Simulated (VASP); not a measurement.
# AlP: Sn into a neighbouring P vacancy, part 3 of 4

How hard is this move in AlP: Sn into a neighbouring P vacancy? Both ends are relaxed first, then a band of images between them. The start is a cell from a database of measured crystal structures.

VASP 6.6.1, plane waves and PAW; the level of theory is named at each step.

So far. Step 2 (Relax the host): The run ended after 3 ionic steps, 0.010 eV below its first step, once forces and stress met EDIFFG = -0.02.

The database entry behind the starting cell differs from later determinations by our own check (0.1 to 0.3 % short, probably kX units), so it need not match the best structure at ambient conditions.

**3. Relax the start (continued)**

Level of this step: PBE, spin-polarised, with small moments to start from; plane waves and PAW (Sn, P, Al) (VASP).

The steps of the relaxation:

```
step  energy less that of the first step (eV)  largest force (eV/Å)
   1                                   0.0000                3.2947
   2                                  -1.0698                1.3545
   3                                  -1.3053                0.9815
   4                                  -1.3333                0.8607
   5                                  -1.4617                0.7847
   6                                  -1.5655                0.7211
   7                                  -1.6953                0.7229
   8                                  -2.0059                0.7577
   9                                  -0.1924                6.8495
  10                                  -2.0232                0.7651
  11                                  -2.0337                0.8805
  12                                  -2.0383                0.7894
  13                                  -2.1361                0.7002
  14                                  -2.1448                0.8402
  15                                  -2.2311                0.5521
  16                                  -2.2879                0.3137
  17                                  -2.2897                0.3207
  18                                  -2.3064                0.1959
  19                                  -2.3120                0.1587
  20                                  -2.3172                0.0926
  21                                  -2.3185                0.0949
  22                                  -2.3200                0.0380
```

The atoms that moved most (Å):

```
atom      dx      dy      dz  length
Al14   0.414   0.439  -0.015   0.604
Al15  -0.419  -0.401  -0.018   0.580
Al12  -0.276   0.217  -0.287   0.454
Al10   0.236  -0.239  -0.273   0.433
Al13   0.087  -0.048   0.174   0.201
 Sn1  -0.016  -0.022   0.176   0.178
Al11  -0.085   0.061   0.137   0.172
  P2   0.086   0.055  -0.008   0.103
```

The relaxed structure:

```xyz
15
Lattice="0.0000 5.5055 5.5055 5.5055 0.0000 5.5055 5.5055 5.5055 0.0000" Properties=species:S:1:pos:R:3 pbc="T T T"
Sn    6.8725    6.8759    4.3120
P     6.9421    4.2026    6.8829
P     9.5547    6.8179    6.8820
P     4.1857    6.9396    6.8683
P     6.8204    9.5688    6.8642
P     6.8827    6.8757    9.6731
P     9.6323    9.6320    9.6998
Al    0.0156    0.0331    0.0313
Al    2.7139    2.7319    0.0292
Al    2.9803   -0.2349    2.4840
Al    5.4627    2.7912    2.8821
Al   -0.2356    2.9832    2.4788
Al    2.8290    5.4241    2.9305
Al    3.1693    3.1667    5.4768
Al    5.0851    5.0855    5.4855
```

This step gave:

```yaml
electronic_cycles: 324
electrons: 57
free_energy_toten: -74.5156 eV
energy_at_zero_smearing: -74.5135 eV
fermi_energy: 4.779 eV
moment_of_the_cell_from_the_last_line_of_the_log: 0 μB
labelled_metallic_from_the_levels_on_this_mesh: yes
```

The spin moment in the PAW sphere vanishes on all atoms.

The run ended after 22 ionic steps, 2.320 eV below its first step, once the forces on the free atoms met EDIFFG = -0.05.

**4. Relax the end**

The end state is relaxed in the same way, so that both ends share their errors.

This cell carries charge +1, set by NELECT and balanced by a uniform background.

INCAR

```
SYSTEM = Al8SnP6
PREC = Normal
ENCUT = 280
EDIFF = 1E-05
NELM = 120
ISMEAR = 0
SIGMA = 0.05
LREAL = Auto
ALGO = Fast
GGA = PE
NELECT = 57
NBANDS = 51
ISPIN = 2
MAGMOM = 0.6 0 0 0 0 0 0 0 0 0.6 0 0 0 0 0.6
LORBIT = 11
LWAVE = .FALSE.
LCHARG = .FALSE.
NCORE = 3
IBRION = 2
NSW = 60
ISIF = 2
EDIFFG = -0.05
POTIM = 0.4
MAXMIX = 40
ISYM = 0
```

POSCAR

```
Al8SnP6
1.0
    0.0000000000      5.5054910584      5.5054910584
    5.5054910584      0.0000000000      5.5054910584
    5.5054910584      5.5054910584      0.0000000000
Sn P Al
1 6 8
Direct
    0.3739715932      0.3741891825      0.3761576822
    0.3761230010      0.8750425565      0.3771143740
    0.3769043578      0.8712740426      0.8757535424
    0.8731173690      0.3802046497      0.3729891094
    0.8721980975      0.3766615883      0.8732655264
    0.8736132044      0.8728187646      0.3773777747
    0.8765261272      0.8717782943      0.8741989109
   -0.0020430030     -0.0039466076      0.0048021375
    0.0012219292     -0.0023027659      0.5032268910
    0.0032994422      0.4976212623     -0.0005667383
   -0.0049458205      0.4995627647      0.5036917427
    0.5007983056      0.0020182418     -0.0024178819
    0.4945152119      0.0011430751      0.4995603420
    0.4984664994      0.4992076650      0.0040029080
    0.5016620256      0.5000395641      0.4999566259
```

KPOINTS

```
Automatic mesh
0
Gamma
2 2 2
0 0 0
```

The projector-augmented-wave data sets are Sn, P and Al (PBE family, release 64).

Run with:

```
mpirun -np 3 vasp_std
```

The program printed:

```text
[... set-up lines as in an earlier step ...]
 entering main loop
       N       E                     dE             d eps       ncg     rms          rms(c)
DAV:   1     0.954826664446E+02    0.95483E+02   -0.13792E+04  1632   0.535E+02
DAV:   2    -0.643932413563E+02   -0.15988E+03   -0.15057E+03  2051   0.116E+02
DAV:   3    -0.755343166392E+02   -0.11141E+02   -0.11047E+02  2130   0.296E+01
DAV:   4    -0.757166247098E+02   -0.18231E+00   -0.18203E+00  2112   0.463E+00
DAV:   5    -0.757209484340E+02   -0.43237E-02   -0.43229E-02  2173   0.686E-01BRMIX: very serious problems
 the old and the new charge density differ
 old charge density:    58.00000 new   57.00000
    0.126E+01
RMM:   6    -0.726204980766E+02    0.31005E+01   -0.39195E+00  1632   0.412E+00    0.749E+00
RMM:   7    -0.724769915013E+02    0.14351E+00   -0.25381E+00  1635   0.348E+00    0.378E+00
RMM:   8    -0.725266673405E+02   -0.49676E-01   -0.66768E-01  1632   0.192E+00    0.269E+00
RMM:   9    -0.724226514919E+02    0.10402E+00   -0.67784E-02  1632   0.839E-01    0.940E-01
RMM:  10    -0.723716039162E+02    0.51048E-01   -0.99202E-02  1634   0.666E-01    0.565E-01
RMM:  11    -0.723655060390E+02    0.60979E-02   -0.91317E-03  1632   0.307E-01    0.303E-01
RMM:  12    -0.723644697555E+02    0.10363E-02   -0.24819E-03  1633   0.157E-01    0.197E-01
RMM:  13    -0.723644895972E+02   -0.19842E-04   -0.15898E-03  1632   0.106E-01    0.984E-02
RMM:  14    -0.723659177044E+02   -0.14281E-02   -0.11159E-03  1634   0.793E-02    0.114E-01
RMM:  15    -0.723650347691E+02    0.88294E-03   -0.32019E-04  1632   0.466E-02    0.108E-01
RMM:  16    -0.723640183265E+02    0.10164E-02   -0.25430E-03  1667   0.101E-01    0.676E-02
RMM:  17    -0.723641341895E+02   -0.11586E-03   -0.29632E-04  1635   0.420E-02    0.727E-02
RMM:  18    -0.723639401393E+02    0.19405E-03   -0.60851E-04  1657   0.512E-02    0.394E-02
RMM:  19    -0.723640463739E+02   -0.10623E-03   -0.10947E-04  1608   0.255E-02    0.418E-02
RMM:  20    -0.723639577099E+02    0.88664E-04   -0.42958E-05  1395   0.157E-02    0.268E-02
RMM:  21    -0.723639472593E+02    0.10451E-04   -0.17626E-05  1237   0.102E-02    0.214E-02
RMM:  22    -0.723639443398E+02    0.29196E-05   -0.17125E-06  1042   0.408E-03
   1 F= -.72363944E+02 E0= -.72355408E+02  d E =-.723639E+02  mag=     0.0069
 curvature:   0.00 expect dE= 0.000E+00 dE for cont linesearch  0.000E+00
 trial: gam= 0.00000 g(F)=  0.125E+01 g(S)=  0.000E+00 ort = 0.000E+00 (trialstep = 0.100E+01)
 search vector abs. value=  0.125E+01
 bond charge predicted
       N       E                     dE             d eps       ncg     rms          rms(c)
DAV:   1    -0.732857386408E+02   -0.92179E+00   -0.54198E+00  1792   0.725E+00    0.165E+00
RMM:   2    -0.732332013898E+02    0.52537E-01   -0.88875E-01  1632   0.226E+00    0.167E+00
RMM:   3    -0.724820180753E+02    0.75118E+00   -0.96394E-01  1648   0.213E+00    0.165E+00
RMM:   4    -0.708979988257E+02    0.15840E+01   -0.11539E+00  1697   0.251E+00    0.200E+00
RMM:   5    -0.699998939673E+02    0.89810E+00   -0.27964E-01  1652   0.140E+00    0.218E+00
RMM:   6    -0.686858175157E+02    0.13141E+01   -0.35247E-01  1723   0.156E+00    0.254E+00
RMM:   7    -0.692593124516E+02   -0.57349E+00   -0.46350E-02  1632   0.630E-01    0.235E+00
RMM:   8    -0.725077402636E+02   -0.32484E+01   -0.32827E+00  2007   0.339E+00    0.122E+00
RMM:   9    -0.730635850037E+02   -0.55584E+00   -0.10350E+00  1802   0.161E+00    0.110E+00
RMM:  10    -0.730829733473E+02   -0.19388E-01   -0.36264E-02  1641   0.456E-01    0.971E-01
RMM:  11    -0.730796446617E+02    0.33287E-02   -0.42201E-03  1641   0.202E-01    0.103E+00
RMM:  12    -0.730538973401E+02    0.25747E-01   -0.22690E-02  1640   0.392E-01    0.122E+00
RMM:  13    -0.718569796781E+02    0.11969E+01   -0.15044E+00  2154   0.219E+00    0.179E+00
RMM:  14    -0.731173601986E+02   -0.12604E+01   -0.17453E+00  2254   0.224E+00    0.133E+00
RMM:  15    -0.730595092662E+02    0.57851E-01   -0.54173E-02  1690   0.549E-01    0.152E+00
RMM:  16    -0.727680100862E+02    0.29150E+00   -0.26199E-01  1866   0.944E-01    0.158E+00
RMM:  17    -0.727771594400E+02   -0.91494E-02   -0.17498E-03  1641   0.110E-01    0.158E+00
RMM:  18    -0.728177150147E+02   -0.40556E-01   -0.39056E-03  1659   0.131E-01    0.155E+00
RMM:  19    -0.727364348457E+02    0.81280E-01   -0.19884E-02  1811   0.310E-01    0.150E+00
RMM:  20    -0.728437693142E+02   -0.10733E+00   -0.32757E-02  1851   0.341E-01    0.151E+00
RMM:  21    -0.728434453383E+02    0.32398E-03   -0.39057E-04  1639   0.525E-02    0.151E+00
RMM:  22    -0.728181466111E+02    0.25299E-01   -0.22781E-03  1666   0.938E-02    0.148E+00
RMM:  23    -0.726615562683E+02    0.15659E+00   -0.92040E-02  2272   0.576E-01    0.141E+00
RMM:  24    -0.722279533075E+02    0.43360E+00   -0.28839E-01  2493   0.114E+00    0.145E+00
RMM:  25    -0.728891412636E+02   -0.66119E+00   -0.88464E-01  2497   0.167E+00    0.117E+00
RMM:  26    -0.730527712735E+02   -0.16363E+00   -0.12942E-01  2192   0.570E-01    0.107E+00
RMM:  27    -0.731524695487E+02   -0.99698E-01   -0.66207E-02  2381   0.521E-01    0.719E-01
RMM:  28    -0.731632337333E+02   -0.10764E-01   -0.46968E-03  1810   0.118E-01    0.665E-01
RMM:  29    -0.731726557998E+02   -0.94221E-02   -0.12277E-03  1697   0.678E-02    0.631E-01
RMM:  30    -0.731779787164E+02   -0.53229E-02   -0.61632E-04  1666   0.554E-02    0.627E-01
[...]
RMM:  64    -0.732471881577E+02   -0.46755E-02   -0.15524E-03  2110   0.670E-02    0.263E-01
RMM:  65    -0.732497922685E+02   -0.26041E-02   -0.26951E-03  2387   0.109E-01    0.212E-01
RMM:  66    -0.732533383174E+02   -0.35460E-02   -0.18350E-03  2227   0.758E-02    0.158E-01
RMM:  67    -0.732548651051E+02   -0.15268E-02   -0.79277E-04  1979   0.557E-02    0.126E-01
RMM:  68    -0.732557068607E+02   -0.84176E-03   -0.55824E-04  1885   0.479E-02    0.999E-02
RMM:  69    -0.732561433823E+02   -0.43652E-03   -0.13548E-04  1668   0.240E-02    0.846E-02
RMM:  70    -0.732563664014E+02   -0.22302E-03   -0.18259E-04  1693   0.280E-02    0.738E-02
RMM:  71    -0.732569988771E+02   -0.63248E-03   -0.63609E-04  1901   0.449E-02    0.451E-02
RMM:  72    -0.732571988745E+02   -0.20000E-03   -0.24059E-04  1692   0.280E-02    0.296E-02
RMM:  73    -0.732572735897E+02   -0.74715E-04   -0.13156E-04  1595   0.215E-02    0.202E-02
RMM:  74    -0.732572882837E+02   -0.14694E-04   -0.44467E-05  1377   0.136E-02    0.141E-02
RMM:  75    -0.732572898988E+02   -0.16151E-05   -0.41216E-05  1360   0.134E-02
   2 F= -.73257290E+02 E0= -.73251824E+02  d E =-.893346E+00  mag=     0.3639
[... from here on, the cycles between the ionic steps are left out ...]
   3 F= -.73527477E+02 E0= -.73521192E+02  d E =-.116353E+01  mag=     0.3730
   4 F= -.73537779E+02 E0= -.73531564E+02  d E =-.117383E+01  mag=     0.3449
   5 F= -.73661309E+02 E0= -.73656015E+02  d E =-.123529E+00  mag=     0.1262
   6 F= -.73736335E+02 E0= -.73731395E+02  d E =-.198555E+00  mag=     0.3670
   7 F= -.73867260E+02 E0= -.73864147E+02  d E =-.130926E+00  mag=     0.2562
   8 F= -.74197210E+02 E0= -.74193783E+02  d E =-.460875E+00  mag=     0.2185
   9 F= -.72558276E+02 E0= -.72554906E+02  d E =0.117806E+01  mag=     0.0018
  10 F= -.74220871E+02 E0= -.74216651E+02  d E =-.484536E+00  mag=     0.1005
  11 F= -.74235602E+02 E0= -.74232886E+02  d E =-.499268E+00  mag=     0.0029
  12 F= -.74241024E+02 E0= -.74238129E+02  d E =-.504690E+00  mag=     0.0041
  13 F= -.74319141E+02 E0= -.74316837E+02  d E =-.781166E-01  mag=    -0.0018
  14 F= -.74333631E+02 E0= -.74331269E+02  d E =-.926063E-01  mag=    -0.0027
  15 F= -.74405037E+02 E0= -.74403574E+02  d E =-.714061E-01  mag=    -0.0007
  16 F= -.74482302E+02 E0= -.74481657E+02  d E =-.148672E+00  mag=    -0.0011
  17 F= -.74484232E+02 E0= -.74483494E+02  d E =-.150601E+00  mag=     0.0000
  18 F= -.74498201E+02 E0= -.74497318E+02  d E =-.139698E-01  mag=     0.0007
  19 F= -.74505711E+02 E0= -.74504529E+02  d E =-.214790E-01  mag=     0.0006
  20 F= -.74510873E+02 E0= -.74509484E+02  d E =-.516234E-02  mag=     0.0000
  21 F= -.74512884E+02 E0= -.74511252E+02  d E =-.717322E-02  mag=    -0.0003
  22 F= -.74514716E+02 E0= -.74512901E+02  d E =-.183250E-02  mag=    -0.0003
  23 F= -.74515444E+02 E0= -.74513429E+02  d E =-.256055E-02  mag=     0.0001
 curvature:  -2.37 expect dE=-0.170E-02 dE for cont linesearch -0.169E-05
 trial: gam= 0.49708 g(F)=  0.718E-03 g(S)=  0.000E+00 ort =-0.388E-04 (trialstep = 0.194E+01)
 search vector abs. value=  0.120E-02
 bond charge predicted
       N       E                     dE             d eps       ncg     rms          rms(c)
DAV:   1    -0.745163970270E+02   -0.95728E-03   -0.20839E-02  1848   0.433E-01    0.694E-02
RMM:   2    -0.745165187310E+02   -0.12170E-03   -0.11919E-03  1632   0.103E-01    0.550E-02
RMM:   3    -0.745165146997E+02    0.40313E-05   -0.20919E-04  1632   0.479E-02    0.284E-02
RMM:   4    -0.745165156302E+02   -0.93047E-06   -0.49764E-05  1612   0.233E-02
  24 F= -.74516516E+02 E0= -.74514484E+02  d E =-.107123E-02  mag=     0.0007
 trial-energy change:   -0.001071  1 .order   -0.001047   -0.001360   -0.000734
 step:   4.2280(harm=  4.2280)  dis= 0.01523  next Energy=   -74.516923 (dE=-0.148E-02)
 reached required accuracy - stopping structural energy minimisation
```

Elapsed: 2.9 min, on 3 MPI ranks of Intel Xeon 6975P-C (Granite Rapids), shared host; peak memory 0.48 GiB.

Parts of OUTCAR (step 4):

```text
NELECT = 57

 ion  position               nearest neighbor table
   1  0.374  0.374  0.376-  14 2.37  13 2.37  15 2.40  11 2.41
   2  0.376  0.875  0.377-  13 2.33   9 2.38  15 2.38  12 2.41
   3  0.377  0.871  0.876-  14 2.37  13 2.39  12 2.39   8 2.41
   4  0.873  0.380  0.373-  15 2.36  11 2.37  10 2.38   9 2.43
   5  0.872  0.377  0.873-  11 2.35  14 2.38  10 2.40   8 2.42
   6  0.874  0.873  0.377-   8 2.37  11 2.37   9 2.41  13 2.41
   7  0.877  0.872  0.874-   9 2.36  10 2.38  12 2.39   8 2.39
   8  0.998  0.996  0.005-   6 2.37   7 2.39   3 2.41   5 2.42
   9  0.001  0.998  0.503-   7 2.36   2 2.38   6 2.41   4 2.43
  10  0.003  0.498  0.999-   4 2.38   7 2.38   5 2.40
  11  0.995  0.500  0.504-   5 2.35   4 2.37   6 2.37   1 2.41
  12  0.501  0.002  0.998-   7 2.39   3 2.39   2 2.41
  13  0.495  0.001  0.500-   2 2.33   1 2.37   3 2.39   6 2.41
  14  0.498  0.499  0.004-   3 2.37   1 2.37   5 2.38
  15  0.502  0.500  0.500-   4 2.36   2 2.38   1 2.40

 Found      8 irreducible k-points:

 E-fermi :   4.7865

 spin component 1
 k-point     1 :       0.0000    0.0000    0.0000
  band No.  band energies     occupation
    ...
     24       3.5874      1.00000
     25       3.6454      1.00000
     26       3.7041      1.00000
     27       4.5004      1.00000
     28       4.5941      1.00000
     29       5.5415      0.00000
     30       5.7362      0.00000
     31       6.0447      0.00000
     32       6.2157      0.00000
     33       6.3023      0.00000
    ...

 k-point     2 :       0.5000    0.0000    0.0000
  band No.  band energies     occupation
    ...
     25       3.1409      1.00000
     26       3.5560      1.00000
     27       3.5599      1.00000
     28       3.9931      1.00000
     29       4.0192      1.00000
     30       5.1159      0.00000
     31       5.6314      0.00000
     32       6.4629      0.00000
     33       6.7478      0.00000
     34       6.8973      0.00000
    ...

 k-point     3 :       0.0000    0.5000    0.0000
  band No.  band energies     occupation
    ...
     25       3.1362      1.00000
     26       3.5570      1.00000
     27       3.5601      1.00000
     28       3.9950      1.00000
     29       4.0235      1.00000
     30       5.1196      0.00000
     31       5.6280      0.00000
     32       6.4606      0.00000
     33       6.7448      0.00000
     34       6.8955      0.00000
    ...

 k-point     4 :       0.0000    0.0000    0.5000
  band No.  band energies     occupation
    ...
     24       3.0296      1.00000
     25       3.0593      1.00000
     26       3.2123      1.00000
     27       3.2803      1.00000
     28       4.2380      1.00000
     29       5.2995      0.00000
     30       5.3446      0.00000
     31       5.7860      0.00000
     32       6.3531      0.00000
     33       6.6200      0.00000
    ...

  Total       -9.4232963     -9.4178961    -14.0079796      1.5610481      0.0023176      0.0188633
  in kB      -45.2371514    -45.2112274    -67.2462238      7.4939138      0.0111257      0.0905544
  external PRESSURE =     -52.5648675 kB  Pullay stress =       0.0000000 kB

 POSITION                                       TOTAL-FORCE (eV/Angst)
 -----------------------------------------------------------------------------------
      4.14422      4.13385      4.30813        -0.018391     -0.005418      0.013091
      6.81322      4.06583      6.86925        -0.007033      0.004625     -0.004109
      9.69705      6.95260      6.86314         0.006401      0.011821      0.004711
      4.06398      6.81391      6.86840         0.007787     -0.010694     -0.006315
      6.95182      9.69970      6.86125         0.013600     -0.003721      0.007741
      6.88364      6.88278      9.68066         0.000457      0.002142      0.000558
      9.63159      9.63648      9.67043         0.005887     -0.006186     -0.003716
      5.48156      5.48339      0.01674         0.011230      0.017456      0.003216
      2.77588      2.77722      0.02086        -0.012837     -0.009698     -0.000616
      8.19123      5.57032      2.90561         0.024942     -0.026018     -0.025750
      5.74102      8.02577      7.96625        -0.016247      0.020890      0.026312
      5.56552      8.19598      2.90556        -0.024636      0.025264     -0.027847
      8.03263      5.73419      7.97422         0.012989     -0.015166      0.022644
      7.84498      7.84598      5.46391         0.007926      0.007304      0.003060
      5.92848      5.92946      5.47828        -0.012076     -0.012602     -0.012981
 -----------------------------------------------------------------------------------
    total drift:                               -0.009537     -0.007871     -0.009272

  FREE ENERGIE OF THE ION-ELECTRON SYSTEM (eV)
  ---------------------------------------------------
  free  energy   TOTEN  =       -74.5165156302 eV

  energy  without entropy=      -74.5124516815  energy(sigma->0) =      -74.51448366

 total charge
# of ion       s       p       d       tot
------------------------------------------
    1        1.499   1.309   0.066   2.874
    2        1.031   1.516   0.000   2.547
    3        1.031   1.516   0.000   2.547
    4        1.032   1.516   0.000   2.547
    5        1.032   1.516   0.000   2.547
    6        1.017   1.561   0.000   2.578
    7        1.016   1.565   0.000   2.581
    8        0.388   0.379   0.000   0.767
    9        0.388   0.378   0.000   0.767
   10        0.425   0.307   0.000   0.732
   11        0.410   0.364   0.000   0.774
   12        0.425   0.308   0.000   0.733
   13        0.410   0.363   0.000   0.773
   14        0.437   0.308   0.000   0.745
   15        0.437   0.309   0.000   0.746
--------------------------------------------------
tot         10.977  13.216   0.066  24.259

 magnetization (x)
# of ion       s       p       d       tot
------------------------------------------
    1        0.000   0.000   0.000   0.000
    2        0.000   0.000   0.000   0.000
    3        0.000   0.000   0.000   0.000
    4        0.000   0.000   0.000   0.000
    5        0.000   0.000   0.000   0.000
    6        0.000   0.000   0.000   0.000
    7       -0.000   0.000   0.000   0.000
    8        0.000   0.000   0.000   0.000
    9        0.000   0.000   0.000   0.000
   10       -0.000  -0.000   0.000  -0.000
   11        0.000   0.000   0.000   0.000
   12        0.000  -0.000   0.000   0.000
   13        0.000   0.000   0.000   0.000
   14        0.000   0.000   0.000   0.000
   15        0.000   0.000   0.000   0.000
--------------------------------------------------
tot          0.000   0.001   0.000   0.001

[... 6 parts as in an earlier step ...]

[... 9 further parts left out ...]
```

(Continued in part 4 of 4.)

[Lines on the potential files, build, host, timing and source positions are cut from VASP's logs without a mark.]

[Logs are printed without paths, hosts, clocks, repeated set-up lines and the standing remarks that a program may print on its own settings, such as how far it seeks lower states.]

[Hosts, paths, dates, database ids (printed as entryN), source tags and the programs' standing remarks are cut or masked in the printed files.]

[Runs that stopped without an error message from VASP are left out.]
